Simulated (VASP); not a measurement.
# LiHPd (P4/mmm) in VASP: notebook

The runs below take LiHPd through single point, with PBEsol.

Everything below comes from runs of VASP 6.6.1. Logs are shortened: lines on timing, memory, paths and dates and some standing lists are left out, and cuts for length are marked.

## 1. The cell of the first run

Symmetry: P4/mmm, No. 123, tetragonal system. Conventional cell: a = 2.754 Å, b = 2.754 Å, c = 3.819 Å, α = 90.00°, β = 90.00°, γ = 90.00°. Li (site symmetry 4/mmm) has 2 H at 1.91 Å within 2.5 Å. Within 2.5 Å of H (site symmetry 4/mmm) lie 2 Li at 1.91 Å and 4 Pd at 1.95 Å. Within 2.6 Å of Pd (site symmetry 4/mmm) lie 4 H at 1.95 Å.

## 2. Single point, PBEsol (strain along c alone, the other axes held: -3.0 %)

Input file INCAR:

```
SYSTEM = LiHPd
ALGO = Normal
EDIFF = 1E-7
ENCUT = 520
GGA = PS
ISIF = 2
ISMEAR = 0
LASPH = .TRUE.
LCHARG = .FALSE.
LREAL = .FALSE.
LWAVE = .FALSE.
NBANDS = 14
NELM = 100
PREC = Accurate
SIGMA = 0.1
```

Input file KPOINTS:

```
k-points
0
G
  16 16 10
  0 0 0
```

Input file POSCAR:

```
LiHPd
1.0
    2.7540292851      0.0000000000      0.0000000000
    0.0000000000      2.7540292851      0.0000000000
    0.0000000000      0.0000000000      3.8194080293
Li H Pd
1 1 1
Direct
    0.5000000000      0.5000000000      0.5000000000
    0.5000000000      0.5000000000      0.0000000000
    0.0000000000      0.0000000000      0.0000000000
```

Potentials or basis: VASP PAW PBE potentials, release 64 (Li_sv, H, Pd).

Run with:

```bash
$ cat potpaw_PBE.64/Li_sv/POTCAR potpaw_PBE.64/H/POTCAR potpaw_PBE.64/Pd/POTCAR > POTCAR
$ mpirun -np 1 vasp_std > vasp.out
```

OUTCAR:

```text
SYSTEM = LiHPd
   EDIFF = 1E-7
   ENCUT = 520
   GGA = PS
   ISIF = 2
   ISMEAR = 0
   LASPH = .TRUE.
   LREAL = .FALSE.
   NELM = 100
   PREC = Accurate

 ion  position               nearest neighbor table
   1  0.500  0.500  0.500-   3 2.73   3 2.73   3 2.73   3 2.73   3 2.73   3 2.73   3 2.73   3 2.73

   2  0.500  0.500  0.000-   3 1.95   3 1.95   3 1.95   3 1.95
   3  0.000  0.000  0.000-   2 1.95   2 1.95   2 1.95   2 1.95   1 2.73   1 2.73   1 2.73   1 2.73
                             1 2.73   1 2.73   1 2.73   1 2.73

  LATTYP: Found a simple tetragonal cell.
 ALAT       =     2.7540292851
 C/A-ratio  =     1.3868436512

  Lattice vectors:

 A1 = (   2.7540292851,   0.0000000000,   0.0000000000)
 A2 = (   0.0000000000,   2.7540292851,   0.0000000000)
 A3 = (   0.0000000000,   0.0000000000,   3.8194080293)

Analysis of symmetry for initial positions (statically):
=====================================================================
 Subroutine PRICEL returns:
 Original cell was already a primitive cell.

 Routine SETGRP: Setting up the symmetry group for a
 simple tetragonal supercell.

 Subroutine GETGRP returns: Found 16 space group operations
 (whereof 16 operations were pure point group operations)
 out of a pool of 16 trial point group operations.

The static configuration has the point symmetry D_4h.

Analysis of symmetry for dynamics (positions and initial velocities):
=====================================================================
 Subroutine PRICEL returns:
 Original cell was already a primitive cell.

 Routine SETGRP: Setting up the symmetry group for a
 simple tetragonal supercell.

 Subroutine GETGRP returns: Found 16 space group operations
 (whereof 16 operations were pure point group operations)
 out of a pool of 16 trial point group operations.

The dynamic configuration has the point symmetry D_4h.

 Subroutine INISYM returns: Found 16 space group operations
 (whereof 16 operations are pure point group operations),
 and found     1 'primitive' translations

----------------------------------------------------------------------------------------

                                     Primitive cell

  volume of cell :      28.9690

  direct lattice vectors                    reciprocal lattice vectors
     2.754029285  0.000000000  0.000000000     0.363104345  0.000000000  0.000000000
     0.000000000  2.754029285  0.000000000     0.000000000  0.363104345  0.000000000
     0.000000000  0.000000000  3.819408029     0.000000000  0.000000000  0.261820678

[... 97 lines left out ...]
   NUPDOWN=      -1.0000    fix difference up-down
   EMIN   =  10.00;   EMAX   =-10.00  energy-range for DOS
   EFERMI =   0.00;   METHOD = LEGACY
   ISMEAR =     0;   SIGMA  =   0.10  broadening in eV -4-tet -1-fermi 0-gaus
   EFERMI_NEDOS =   21; number of points for ismear=-14 and -15
   IALGO  =     38    algorithm
   IMIX   =      4    mixing-type and parameters
     AMIX     =   0.40;   BMIX     =  1.00
     AMIX_MAG =   1.60;   BMIX_MAG =  1.00
  volume/ion in A,a.u.               =       9.66        65.16
  Fermi-wavevector in a.u.,A,eV,Ry     =   1.284714  2.427757 22.456280  1.650490
  Thomas-Fermi vector in A             =   2.416891
   LORBIT       =      0    0 simple, 1 ext, 2 COOP (PROOUT), +10 PAW based schemes
   GGA     = PS    functional components
   LHFCALC =     F    Hartree Fock is set to
   AEXX    =    0.0000 exact exchange contribution
   IVDW    =     0    specifies the selected vdW correction
   LEPSILON=     F    determine dielectric tensor
   LRPA    =     F    only Hartree local field effects (RPA)
 non-spin polarized calculation
 Gauss-broadening in eV      SIGMA  =   0.10
  energy-cutoff  :      520.00
  volume of cell :       28.97
 maximum number of plane-waves:       792
   NGX = 11   NGY = 11   NGZ = 15

 number of electron      14.0000021 magnetization

 Free energy of the ion-electron system (eV)
  ---------------------------------------------------
  ext. energy  EPLUGINS =         0.00000000
  ---------------------------------------------------
  free energy    TOTEN  =       -12.51723304 eV

  energy without entropy =      -12.51511422  energy(sigma->0) =      -12.51617363

 E-fermi :   6.7041     XC(G=0): -11.2102

 val. band max:        6.6791951071   @ k =   0.1250   0.0625   0.3000
 cond. band min:       6.7091188902   @ k =   0.3750   0.0000   0.4000
 fundamental gap:      0.0299237831
 Fermi energy:         6.7041361507

 k-point     1 :       0.0000    0.0000    0.0000
  band No.  band energies     occupation
      1     -38.4736      2.00000
      2      -2.8856      2.00000
      3       1.5754      2.00000
      4       2.2053      2.00000
      5       4.5848      2.00000
      6       4.5848      2.00000
      7       4.9909      2.00000
      8       8.1693      0.00000
      9      12.4683      0.00000
     10      16.9167      0.00000
     11      16.9167      0.00000
     12      21.8564      0.00000
     13      22.1207      0.00000
     14      25.8835      0.00000
[... 377 lines left out ...]
      1     -38.4478      2.00000
      2       0.3743      2.00000
      3       1.9945      2.00000
      4       2.4373      2.00000
      5       3.0204      2.00000
      6       4.4449      2.00000
      7       4.4792      2.00000
      8       7.7945      0.00000
      9      13.0843      0.00000
     10      15.4299      0.00000
     11      15.4657      0.00000
     12      17.9991      0.00000
     13      21.0626      0.00000
     14      21.4786      0.00000

 [... further k-points ...]

------------------------ aborting loop because EDIFF is reached ----------------------------------------

  FORCE on cell =-STRESS in cart. coord.  units (eV):
  Direction    XX          YY          ZZ          XY          YZ          ZX
  --------------------------------------------------------------------------------------
  -------------------------------------------------------------------------------------
  Total        0.1942348      0.1942348      0.5588301      0.0000000      0.0000000      0.0000000
  in kB       10.7424776     10.7424776     30.9070226      0.0000000      0.0000000      0.0000000
  external PRESSURE =      17.4639926 kB  Pullay stress =       0.0000000 kB

 VOLUME and BASIS-vectors are now :
 -----------------------------------------------------------------------------
  energy-cutoff  :      520.00
  volume of cell :       28.97
      direct lattice vectors                 reciprocal lattice vectors
     2.754029285  0.000000000  0.000000000     0.363104345  0.000000000  0.000000000
     0.000000000  2.754029285  0.000000000     0.000000000  0.363104345  0.000000000
     0.000000000  0.000000000  3.819408029     0.000000000  0.000000000  0.261820678

 POSITION                                       TOTAL-FORCE (eV/Angst)
 -----------------------------------------------------------------------------------
      1.37701      1.37701      1.90970         0.000000      0.000000      0.000000
      1.37701      1.37701      0.00000         0.000000      0.000000      0.000000
      0.00000      0.00000      0.00000         0.000000      0.000000      0.000000
 -----------------------------------------------------------------------------------
    total drift:                                0.000000      0.000000      0.000000

  FREE ENERGIE OF THE ION-ELECTRON SYSTEM (eV)
  ---------------------------------------------------
  free  energy   TOTEN  =       -12.5172330356 eV

  energy  without entropy=      -12.5151142162  energy(sigma->0) =      -12.51617363
```

OSZICAR:

```text
N       E                     dE             d eps       ncg     rms          rms(c)
DAV:   1     0.623777707822E+02    0.62378E+02   -0.64849E+03  7584   0.999E+02
DAV:   2    -0.923738031882E+01   -0.71615E+02   -0.66529E+02  9420   0.220E+02
DAV:   3    -0.131753289477E+02   -0.39379E+01   -0.38915E+01 13154   0.404E+01
DAV:   4    -0.132498748073E+02   -0.74546E-01   -0.74437E-01  8738   0.559E+00
DAV:   5    -0.132507809964E+02   -0.90619E-03   -0.90613E-03  9968   0.497E-01    0.888E+00
DAV:   6    -0.126428231182E+02    0.60796E+00   -0.48440E+00  8496   0.161E+01    0.345E+00
DAV:   7    -0.125331035625E+02    0.10972E+00   -0.45333E-01  8304   0.525E+00    0.188E+00
DAV:   8    -0.125179815785E+02    0.15122E-01   -0.12739E-02 10246   0.772E-01    0.411E-01
DAV:   9    -0.125172890745E+02    0.69250E-03   -0.34806E-03  8970   0.434E-01    0.842E-02
DAV:  10    -0.125172395061E+02    0.49568E-04   -0.21021E-04  9064   0.113E-01    0.147E-02
DAV:  11    -0.125172330330E+02    0.64731E-05   -0.14499E-05  9174   0.284E-02    0.691E-03
DAV:  12    -0.125172330356E+02   -0.25668E-08   -0.67138E-07  9280   0.671E-03
   1 F= -.12517233E+02 E0= -.12516174E+02  d E =-.211882E-02
```

It took 79 s on 1 thread of Intel Xeon 8259CL, shared host; peak memory 0.23 GiB.

Results:

- Free energy: -12.5172 eV
- Band gap on the k mesh: zero (bands 7 and 8 overlap by 6.05 eV)

Caveat: the cell differs from its parent crystal (strain along c alone, the other axes held: -3.0 %); the cutoff is under 1.25 times the usual one of these potentials, so pressure, stress and relaxed cells hold a basis-set (Pulay) error; the PAW data sets were made with another functional, which shifts forces and pressure a little.

## 3. Single point, PBEsol (strain along c alone, the other axes held: -2.0 %)

Input file INCAR:

```
SYSTEM = LiHPd
PREC     = Accurate       ! precision mode
ENCUT    = 520            ! plane-wave cutoff, eV
EDIFF    = 1E-7           ! SCF threshold, eV
ISMEAR   = 0              ! smearing method
SIGMA    = 0.1            ! smearing width, eV
LREAL    = .False.        ! projectors in reciprocal space
LASPH    = .True.         ! aspherical terms in the spheres
NELM     = 60             ! most SCF steps
ALGO     = Normal         ! electronic algorithm
ISIF     = 2              ! what is computed and relaxed
LWAVE    = .False.        ! write WAVECAR
LCHARG   = .False.        ! write CHGCAR
GGA      = PS             ! functional
NBANDS   = 14             ! bands
```

Input file KPOINTS:

```
regular mesh
0
Gamma
  16 16 10
  0 0 0
```

Edit POSCAR of step 2 so:

```diff
@@ -4,3 +4,3 @@
     0.0000000000      2.7540292851      0.0000000000
-    0.0000000000      0.0000000000      3.8194080293
+    0.0000000000      0.0000000000      3.8587833698
 Li H Pd
```

Potentials or basis: VASP PAW PBE potentials, release 64 (Li_sv, H, Pd).

Run with:

```bash
$ cat potpaw_PBE.64/Li_sv/POTCAR potpaw_PBE.64/H/POTCAR potpaw_PBE.64/Pd/POTCAR > POTCAR
$ mpirun -np 1 vasp_std > vasp.out
```

OUTCAR:

```text
SYSTEM = LiHPd
   PREC = Accurate
   ENCUT = 520
   EDIFF = 1E-7
   ISMEAR = 0
   LREAL = .False.
   LASPH = .True.
   NELM = 60
   ISIF = 2
   GGA = PS

 ion  position               nearest neighbor table
   1  0.500  0.500  0.500-   3 2.74   3 2.74   3 2.74   3 2.74   3 2.74   3 2.74   3 2.74   3 2.74

   2  0.500  0.500  0.000-   3 1.95   3 1.95   3 1.95   3 1.95
   3  0.000  0.000  0.000-   2 1.95   2 1.95   2 1.95   2 1.95   1 2.74   1 2.74   1 2.74   1 2.74
                             1 2.74   1 2.74   1 2.74   1 2.74

  LATTYP: Found a simple tetragonal cell.
 ALAT       =     2.7540292851
 C/A-ratio  =     1.4011410084

  Lattice vectors:

 A1 = (   2.7540292851,   0.0000000000,   0.0000000000)
 A2 = (   0.0000000000,   2.7540292851,   0.0000000000)
 A3 = (   0.0000000000,   0.0000000000,   3.8587833698)

Analysis of symmetry for initial positions (statically):
=====================================================================
 Subroutine PRICEL returns:
 Original cell was already a primitive cell.

 Routine SETGRP: Setting up the symmetry group for a
 simple tetragonal supercell.

 Subroutine GETGRP returns: Found 16 space group operations
 (whereof 16 operations were pure point group operations)
[... 186 lines left out ...]
     12      21.6087      0.00000
     13      22.0160      0.00000
     14      25.6682      0.00000
[... 377 lines left out ...]
      1     -38.5753      2.00000
      2       0.3078      2.00000
      3       1.9347      2.00000
      4       2.3474      2.00000
      5       2.9612      2.00000
      6       4.3768      2.00000
      7       4.3961      2.00000
      8       7.7110      0.00000
      9      12.9539      0.00000
     10      15.1677      0.00000
     11      15.2763      0.00000
     12      17.6832      0.00000
     13      20.9102      0.00000
     14      21.3859      0.00000

 [... further k-points ...]

------------------------ aborting loop because EDIFF is reached ----------------------------------------

  FORCE on cell =-STRESS in cart. coord.  units (eV):
  Direction    XX          YY          ZZ          XY          YZ          ZX
  --------------------------------------------------------------------------------------
  -------------------------------------------------------------------------------------
  Total        0.1195919      0.1195919      0.3600274      0.0000000     -0.0000000      0.0000000
  in kB        6.5467377      6.5467377     19.7087305      0.0000000     -0.0000000      0.0000000
  external PRESSURE =      10.9340686 kB  Pullay stress =       0.0000000 kB

 VOLUME and BASIS-vectors are now :
 -----------------------------------------------------------------------------
  energy-cutoff  :      520.00
  volume of cell :       29.27
      direct lattice vectors                 reciprocal lattice vectors
     2.754029285  0.000000000  0.000000000     0.363104345  0.000000000  0.000000000
     0.000000000  2.754029285  0.000000000     0.000000000  0.363104345  0.000000000
     0.000000000  0.000000000  3.858783370     0.000000000  0.000000000  0.259149038

 POSITION                                       TOTAL-FORCE (eV/Angst)
 -----------------------------------------------------------------------------------
      1.37701      1.37701      1.92939         0.000000      0.000000      0.000000
      1.37701      1.37701      0.00000         0.000000      0.000000      0.000000
      0.00000      0.00000      0.00000         0.000000      0.000000      0.000000
 -----------------------------------------------------------------------------------
    total drift:                                0.000000      0.000000     -0.000000

  FREE ENERGIE OF THE ION-ELECTRON SYSTEM (eV)
  ---------------------------------------------------
  free  energy   TOTEN  =       -12.5223935769 eV

  energy  without entropy=      -12.5203766885  energy(sigma->0) =      -12.52138513
```

OSZICAR:

```text
N       E                     dE             d eps       ncg     rms          rms(c)
DAV:   1     0.623760845793E+02    0.62376E+02   -0.64412E+03  7560   0.996E+02
DAV:   2    -0.923185837287E+01   -0.71608E+02   -0.66679E+02  9318   0.221E+02
DAV:   3    -0.131754267333E+02   -0.39436E+01   -0.38962E+01 13218   0.397E+01
DAV:   4    -0.132429149334E+02   -0.67488E-01   -0.67457E-01  8796   0.530E+00
DAV:   5    -0.132437208051E+02   -0.80587E-03   -0.80585E-03 10012   0.454E-01    0.881E+00
DAV:   6    -0.126496100074E+02    0.59411E+00   -0.48053E+00  8550   0.160E+01    0.346E+00
DAV:   7    -0.125382819374E+02    0.11133E+00   -0.45922E-01  8322   0.526E+00    0.188E+00
DAV:   8    -0.125231641663E+02    0.15118E-01   -0.12852E-02 10352   0.770E-01    0.408E-01
DAV:   9    -0.125224521232E+02    0.71204E-03   -0.35558E-03  8862   0.441E-01    0.859E-02
DAV:  10    -0.125224000915E+02    0.52032E-04   -0.20863E-04  9080   0.112E-01    0.153E-02
DAV:  11    -0.125223935986E+02    0.64929E-05   -0.14293E-05  9072   0.279E-02    0.681E-03
DAV:  12    -0.125223935769E+02    0.21728E-07   -0.66538E-07  9460   0.653E-03
   1 F= -.12522394E+02 E0= -.12521385E+02  d E =-.201689E-02
```

Wall time 1.7 min (1 thread of Intel Xeon 8259CL, shared host); peak memory 0.23 GiB.

What came out:

```yaml
Free_energy: -12.5224 eV
Band_gap_on_the_k_mesh: zero (bands 7 and 8 overlap by 6.03 eV)
```

Caveat: the cell differs from its parent crystal (strain along c alone, the other axes held: -2.0 %); the cutoff is under 1.25 times the usual one of these potentials, so pressure, stress and relaxed cells hold a basis-set (Pulay) error; the PAW data sets were made with another functional, which shifts forces and pressure a little.

## 4. Single point, PBEsol (strain along c alone, the other axes held: -1.0 %)

Input file INCAR:

```
PREC = Accurate
ENCUT = 520
EDIFF = 1E-6
ISMEAR = 0
SIGMA = 0.1
LREAL = F
LASPH = T
NELM = 60
ALGO = Normal
ISIF = 2
LWAVE = F
LCHARG = F
GGA = PS
NBANDS = 14
```

Input file KPOINTS:

```
regular mesh
0
Gamma
  16 16 10
```

Edit POSCAR of step 3 so:

```diff
@@ -4,3 +4,3 @@
     0.0000000000      2.7540292851      0.0000000000
-    0.0000000000      0.0000000000      3.8587833698
+    0.0000000000      0.0000000000      3.8981587103
 Li H Pd
```

Run with:

```bash
$ cat potpaw_PBE.64/Li_sv/POTCAR potpaw_PBE.64/H/POTCAR potpaw_PBE.64/Pd/POTCAR > POTCAR
$ mpirun -np 1 vasp_std > vasp.out
```

Run time: 82 s. Hardware: 1 thread of Intel Xeon 8259CL, shared host; peak memory 0.24 GiB.

It converged, with:

| Quantity | Value |
| --- | --- |
| Free energy | -12.5255 eV |
| Band gap on the k mesh | zero (bands 7 and 8 overlap by 6.00 eV) |

Levels at points of the mesh, in eV from the Fermi level:
| k point | band 3 | band 4 | band 5 | band 6 | band 7 | band 8 | band 9 | band 10 | band 11 | band 12 |
| --- | --- | --- | --- | --- | --- | --- | --- | --- | --- | --- |
| (0.00, 0.00, 0.00) | -5.08 | -4.45 | -2.09 | -2.09 | -1.67 | 1.24 | 5.55 | 10.34 | 10.34 | 14.86 |
| (0.50, 0.00, 0.00) | -5.11 | -4.35 | -3.75 | -3.12 | -1.89 | 1.07 | 6.55 | 7.73 | 8.68 | 10.92 |
| (0.50, 0.50, 0.00) | -3.60 | -3.60 | -2.71 | -0.56 | 1.52 | 1.52 | 4.83 | 6.44 | 7.77 | 10.58 |
| (0.00, 0.00, 0.50) | -5.05 | -2.59 | -2.51 | -2.23 | -2.23 | -1.67 | 10.39 | 12.84 | 13.51 | 13.51 |
| (0.50, 0.00, 0.50) | -4.90 | -4.64 | -3.10 | -2.08 | -1.97 | -0.20 | 3.28 | 6.89 | 11.24 | 14.89 |
| (0.50, 0.50, 0.50) | -4.14 | -4.14 | -1.96 | -0.56 | 4.27 | 4.27 | 4.59 | 5.92 | 6.44 | 6.44 |

Caveat: the cell differs from its parent crystal (strain along c alone, the other axes held: -1.0 %); the cutoff is under 1.25 times the usual one of these potentials, so pressure, stress and relaxed cells hold a basis-set (Pulay) error; the PAW data sets were made with another functional, which shifts forces and pressure a little.

[end of part 1 of 2]
